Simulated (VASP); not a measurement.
# Si (P6/mmm) in VASP: further runs, part 2 of 2

VASP 6.6.1. The steps go on from the part before.

**6. Single point, PBEsol**

This run uses another cell than the first one, of 15.55 Å³/atom, 1.060 times its volume.

INCAR reads:

```
SYSTEM = Si
PREC = Accurate
ENCUT = 500
EDIFF = 1E-6
ISMEAR = -1
SIGMA = 0.05
LREAL = .FALSE.
LASPH = .TRUE.
NELM = 120
ALGO = Normal
ISIF = 2
LWAVE = .FALSE.
LCHARG = .FALSE.
GGA = PS
NBANDS = 8
GGA_COMPAT = .FALSE.
```

KPOINTS reads:

```
regular mesh
0
G
  12 12 11
  0 0 0
```

POSCAR reads:

```
Si
1.0
    2.6719390558      0.0000000000      0.0000000000
   -1.3359695279      2.3139670997      0.0000000000
    0.0000000000      0.0000000000      2.5147265607
Si
1
Direct
    0.0000000000      0.0000000000      0.0000000000
```

Potentials or basis: VASP PAW PBE potentials, release 64 (Si).

The run is started by

```console
cat potpaw_PBE.64/Si/POTCAR > POTCAR
mpirun -np 1 vasp_std > vasp.out
```

OUTCAR:

```text
SYSTEM = Si
   PREC = Accurate
   ENCUT = 500
   EDIFF = 1E-6
   ISMEAR = -1
   LREAL = .FALSE.
   LASPH = .TRUE.
   NELM = 120
   ISIF = 2
   GGA = PS

 ion  position               nearest neighbor table
   1  0.000  0.000  0.000-

  LATTYP: Found a hexagonal cell.
 ALAT       =     2.6719390558
 C/A-ratio  =     0.9411616463

  Lattice vectors:

 A1 = (   2.6719390558,   0.0000000000,   0.0000000000)
 A2 = (  -1.3359695279,   2.3139670997,   0.0000000000)
 A3 = (   0.0000000000,   0.0000000000,   2.5147265607)

Analysis of symmetry for initial positions (statically):
=====================================================================
 Subroutine PRICEL returns:
 Original cell was already a primitive cell.

 Routine SETGRP: Setting up the symmetry group for a
 hexagonal supercell.

 Subroutine GETGRP returns: Found 24 space group operations
 (whereof 24 operations were pure point group operations)
 out of a pool of 24 trial point group operations.

The static configuration has the point symmetry D_6h.

Analysis of symmetry for dynamics (positions and initial velocities):
=====================================================================
 Subroutine PRICEL returns:
 Original cell was already a primitive cell.

 Routine SETGRP: Setting up the symmetry group for a
 hexagonal supercell.

 Subroutine GETGRP returns: Found 24 space group operations
 (whereof 24 operations were pure point group operations)
 out of a pool of 24 trial point group operations.

The dynamic configuration has the point symmetry D_6h.

 Subroutine INISYM returns: Found 24 space group operations
 (whereof 24 operations are pure point group operations),
 and found     1 'primitive' translations

----------------------------------------------------------------------------------------

                                     Primitive cell

  volume of cell :      15.5480

  direct lattice vectors                    reciprocal lattice vectors
     2.671939056  0.000000000  0.000000000     0.374260033  0.216079131  0.000000000
    -1.335969528  2.313967100  0.000000000     0.000000000  0.432158262  0.000000000
     0.000000000  0.000000000  2.514726561     0.000000000  0.000000000  0.397657549

  length of vectors
     2.671939056  2.671939056  2.514726561     0.432158262  0.432158262  0.397657549

  position of ions in fractional coordinates (direct lattice)
     0.000000000  0.000000000  0.000000000

  ion indices of the primitive-cell ions
   primitive index   ion index
                 1           1

----------------------------------------------------------------------------------------

 KPOINTS: regular mesh

Automatic generation of k-mesh.
 Grid dimensions read from file:
 generate k-points for:   12   12   11

 Generating k-lattice:

  Cartesian coordinates                     Fractional coordinates (reciprocal lattice)
     0.031188336  0.018006594  0.000000000     0.083333333  0.000000000  0.000000000
     0.000000000  0.036013188  0.000000000     0.000000000  0.083333333  0.000000000
     0.000000000  0.000000000  0.036150686     0.000000000  0.000000000  0.090909091

  Length of vectors
     0.036013188  0.036013188  0.036150686

  Shift w.r.t. Gamma in fractional coordinates (k-lattice)
     0.000000000  0.000000000  0.000000000

 Subroutine IBZKPT returns following result:
 ===========================================

 Found    114 irreducible k-points:

 Following reciprocal coordinates:
            Coordinates               Weight
  0.000000  0.000000  0.000000      1.000000
  0.083333  0.000000  0.000000      6.000000
  0.166667  0.000000  0.000000      6.000000
  0.250000  0.000000  0.000000      6.000000
  0.333333  0.000000  0.000000      6.000000
  0.416667  0.000000  0.000000      6.000000
[... 16 lines left out ...]
  0.250000  0.000000  0.090909     12.000000
  0.333333  0.000000  0.090909     12.000000
 [... further k-points ...]
   k-points           NKPTS =    114   k-points in BZ     NKDIM =    114   number of bands    NBANDS=      8
   number of dos      NEDOS =    301   number of ions     NIONS =      1
   total plane-waves  NPLWV =   7200
   dimension x,y,z NGX =    20 NGY =   20 NGZ =   18
   dimension x,y,z NGXF=    40 NGYF=   40 NGZF=   36
   ions per type =               1
   NGX,Y,Z   is equivalent  to a cutoff of  12.44, 12.44, 11.90 a.u.
   NGXF,Y,Z  is equivalent  to a cutoff of  24.89, 24.89, 23.80 a.u.
 SYSTEM =  Si
   PREC   = accura    normal or accurate (medium, high low for compatibility)
   ISTART =      0    job   : 0-new  1-cont  2-samecut
   ICHARG =      2    charge: 1-file 2-atom 10-const
   ISPIN  =      1    spin polarized calculation?
   LNONCOLLINEAR =      F non collinear calculations
   LSORBIT =      F    spin-orbit coupling
   LASPH  =      T    aspherical Exc in radial PAW
   ENCUT  =  500.0 eV  36.75 Ry    6.06 a.u.   4.87  4.87  4.58*2*pi/ulx,y,z
   NELM   =    120;   NELMIN=  2; NELMDL= -5     # of ELM steps
   EDIFF  = 0.1E-05   stopping-criterion for ELM
   LREAL  =      F    real-space projection
[... 7 lines left out ...]
   TEBEG  =    0.0;   TEEND  =   0.0 temperature during run
   PSTRESS=    0.0 pullay stress
   NELECT =       4.0000    total number of electrons
   NUPDOWN=      -1.0000    fix difference up-down
   EMIN   =  10.00;   EMAX   =-10.00  energy-range for DOS
   EFERMI =   0.00;   METHOD = LEGACY
   ISMEAR =    -1;   SIGMA  =   0.05  broadening in eV -4-tet -1-fermi 0-gaus
   EFERMI_NEDOS =   21; number of points for ismear=-14 and -15
   IALGO  =     38    algorithm
   IMIX   =      4    mixing-type and parameters
     AMIX     =   0.40;   BMIX     =  1.00
     AMIX_MAG =   1.60;   BMIX_MAG =  1.00
  volume/ion in A,a.u.               =      15.55       104.92
  Fermi-wavevector in a.u.,A,eV,Ry     =   1.041206  1.967594 14.750211  1.084110
  Thomas-Fermi vector in A             =   2.175816
   LORBIT       =      0    0 simple, 1 ext, 2 COOP (PROOUT), +10 PAW based schemes
   GGA     = PS    functional components
   LHFCALC =     F    Hartree Fock is set to
   AEXX    =    0.0000 exact exchange contribution
   IVDW    =     0    specifies the selected vdW correction
   LEPSILON=     F    determine dielectric tensor
   LRPA    =     F    only Hartree local field effects (RPA)
 non-spin polarized calculation
  energy-cutoff  :      500.00
  volume of cell :       15.55
 maximum number of plane-waves:       408
 NGX is ok and might be reduce to    20
   NGX =  9   NGY =  9   NGZ =  9

 number of electron       3.9999999 magnetization

 Free energy of the ion-electron system (eV)
  ---------------------------------------------------
  ext. energy  EPLUGINS =         0.00000000
  ---------------------------------------------------
  free energy    TOTEN  =        -5.54262955 eV

  energy without entropy =       -5.53927282  energy(sigma->0) =       -5.54095118

 E-fermi :   8.8751     XC(G=0): -10.9002

 val. band max:        8.8386602795   @ k =   0.3333   0.2500   0.3636
 cond. band min:       8.9416166597   @ k =   0.4167   0.1667   0.0000
 fundamental gap:      0.1029563802
 Fermi energy:         8.8750621028

 k-point     1 :       0.0000    0.0000    0.0000
  band No.  band energies     occupation
      1      -4.7266      2.00000
      2      16.3906      0.00000
      3      16.4995      0.00000
      4      18.6567      0.00000
      5      18.6567      0.00000
      6      20.9440      0.00000
      7      20.9440      0.00000
      8      26.1459      0.00000

 k-point     2 :       0.0833    0.0000    0.0000
  band No.  band energies     occupation
      1      -4.5393      2.00000
      2      15.4639      0.00000
      3      16.6566      0.00000
      4      17.6775      0.00000
      5      17.8929      0.00000
      6      20.8372      0.00000
      7      22.2494      0.00000
      8      27.7310      0.00000

 k-point     3 :       0.1667    0.0000    0.0000
  band No.  band energies     occupation
      1      -3.9787      2.00000
      2      12.8423      0.00000
      3      16.3354      0.00000
      4      17.1259      0.00000
      5      17.1638      0.00000
      6      20.9064      0.00000
      7      24.5632      0.00000
      8      29.1970      0.00000
[... 210 lines left out ...]
 k-point    23 :       0.2500    0.0000    0.0909
  band No.  band energies     occupation
      1      -2.8648      2.00000
      2       9.9376      0.00000
      3      14.7937      0.00000
      4      15.3852      0.00000
      5      18.0638      0.00000
      6      23.4213      0.00000
      7      27.1845      0.00000
      8      27.3830      0.00000

 k-point    24 :       0.3333    0.0000    0.0909
  band No.  band energies     occupation
      1      -1.5755      2.00000
      2       7.0955      2.00000
      3      14.5860      0.00000
      4      15.1845      0.00000
      5      17.9429      0.00000
      6      24.4744      0.00000
      7      25.0738      0.00000
      8      30.2481      0.00000

 [... further k-points ...]
[... 5 lines left out ...]
  --------------------------------------------------------------------------------------
  -------------------------------------------------------------------------------------
  Total       -0.6283867     -0.6283867     -0.3189683      0.0000000     -0.0000000      0.0000000
  in kB      -64.7534705    -64.7534705    -32.8687865      0.0000000     -0.0000000      0.0000000
  external PRESSURE =     -54.1252425 kB  Pullay stress =       0.0000000 kB

 VOLUME and BASIS-vectors are now :
 -----------------------------------------------------------------------------
  energy-cutoff  :      500.00
  volume of cell :       15.55
      direct lattice vectors                 reciprocal lattice vectors
     2.671939056  0.000000000  0.000000000     0.374260033  0.216079131  0.000000000
    -1.335969528  2.313967100  0.000000000     0.000000000  0.432158262  0.000000000
     0.000000000  0.000000000  2.514726561     0.000000000  0.000000000  0.397657549

 POSITION                                       TOTAL-FORCE (eV/Angst)
 -----------------------------------------------------------------------------------
      0.00000      0.00000      0.00000         0.000000      0.000000      0.000000
 -----------------------------------------------------------------------------------
    total drift:                               -0.000000     -0.000000     -0.000000

  FREE ENERGIE OF THE ION-ELECTRON SYSTEM (eV)
  ---------------------------------------------------
  free  energy   TOTEN  =        -5.5426295470 eV

  energy  without entropy=       -5.5392728189  energy(sigma->0) =       -5.54095118
```

OSZICAR:

```text
N       E                     dE             d eps       ncg     rms          rms(c)
DAV:   1    -0.289498856147E+01   -0.28950E+01   -0.17557E+03  1904   0.366E+02
DAV:   2    -0.554151986917E+01   -0.26465E+01   -0.25709E+01  2720   0.302E+01
DAV:   3    -0.555817781540E+01   -0.16658E-01   -0.16633E-01  2144   0.250E+00
DAV:   4    -0.555819661036E+01   -0.18795E-04   -0.18794E-04  2928   0.910E-02
DAV:   5    -0.555819661926E+01   -0.89019E-08   -0.99483E-08  2200   0.111E-03    0.281E+00
DAV:   6    -0.554841394238E+01    0.97827E-02   -0.31672E-03  2184   0.239E-01    0.157E+00
DAV:   7    -0.554267985074E+01    0.57341E-02   -0.60986E-03  2048   0.339E-01    0.142E-01
DAV:   8    -0.554263002226E+01    0.49828E-04   -0.13264E-04  2416   0.645E-02    0.966E-03
DAV:   9    -0.554262954703E+01    0.47523E-06   -0.38215E-06  2520   0.149E-02
   1 F= -.55426295E+01 E0= -.55409512E+01  d E =-.335673E-02
```

stdout:

```text
POSCAR found type information on POSCAR Si
 POSCAR found :  1 types and       1 ions
 scaLAPACK will be used
 -----------------------------------------------------------------------------
|                                                                             |
|                                                                             |
|     You enforced a specific xc type in the INCAR file but a different       |
|     I HOPE YOU KNOW WHAT YOU ARE DOING!                                     |
|                                                                             |
 -----------------------------------------------------------------------------

 LDA part: xc-table for (Slater+PW92), standard interpolation
 POSCAR, INCAR and KPOINTS ok, starting setup
 FFT: planning ... GRIDC
 FFT: planning ... GRID_SOFT
 FFT: planning ... GRID
 WAVECAR not read
 entering main loop
```

It took 8 s on 1 thread of AMD EPYC 9R45 (Zen 5), shared host; peak memory 0.08 GiB.

Results:

```yaml
Free_energy: -5.5426 eV
Pressure: -5.4 GPa
Band_gap_on_the_k_mesh: zero (band 2 reaches 16.39 eV, above the bottom of band 3 at 4.59 eV)
```

Caveat: the PAW data sets were made with another functional, which shifts forces and pressure a little.

**7. Summary**

| level | cell | smearing | gap on the mesh (eV) | pressure (GPa) |
| --- | --- | --- | --- | --- |
| PBE | a = 2.621, b = 2.621, c = 2.466 Å, angles 90.0, 90.0, 120.0°, 1 atom | gaussian 0.016 eV | none | 3.0 |
| PBEsol | a = 2.585, b = 2.585, c = 2.433 Å, angles 90.0, 90.0, 120.0°, 1 atom | fermi-dirac 0.05 eV | none | 6.1 |
| PBEsol | a = 2.603, b = 2.603, c = 2.450 Å, angles 90.0, 90.0, 120.0°, 1 atom | fermi-dirac 0.05 eV | none | 3.2 |
| PBEsol | a = 2.655, b = 2.655, c = 2.499 Å, angles 90.0, 90.0, 120.0°, 1 atom | fermi-dirac 0.05 eV | none | -3.6 |
| PBEsol | a = 2.672, b = 2.672, c = 2.515 Å, angles 90.0, 90.0, 120.0°, 1 atom | fermi-dirac 0.05 eV | none | -5.4 |

Alike in all rows: task single point; potentials or basis VASP PAW PBE potentials, release 64 (Si); no spin polarisation; k mesh 12 × 12 × 11; cutoff (eV) 500.

Caveats: the PAW data sets were made with another functional, which shifts forces and pressure a little (some runs).

Total energies depend on the potentials used, so only differences within one code and one set of settings carry meaning.
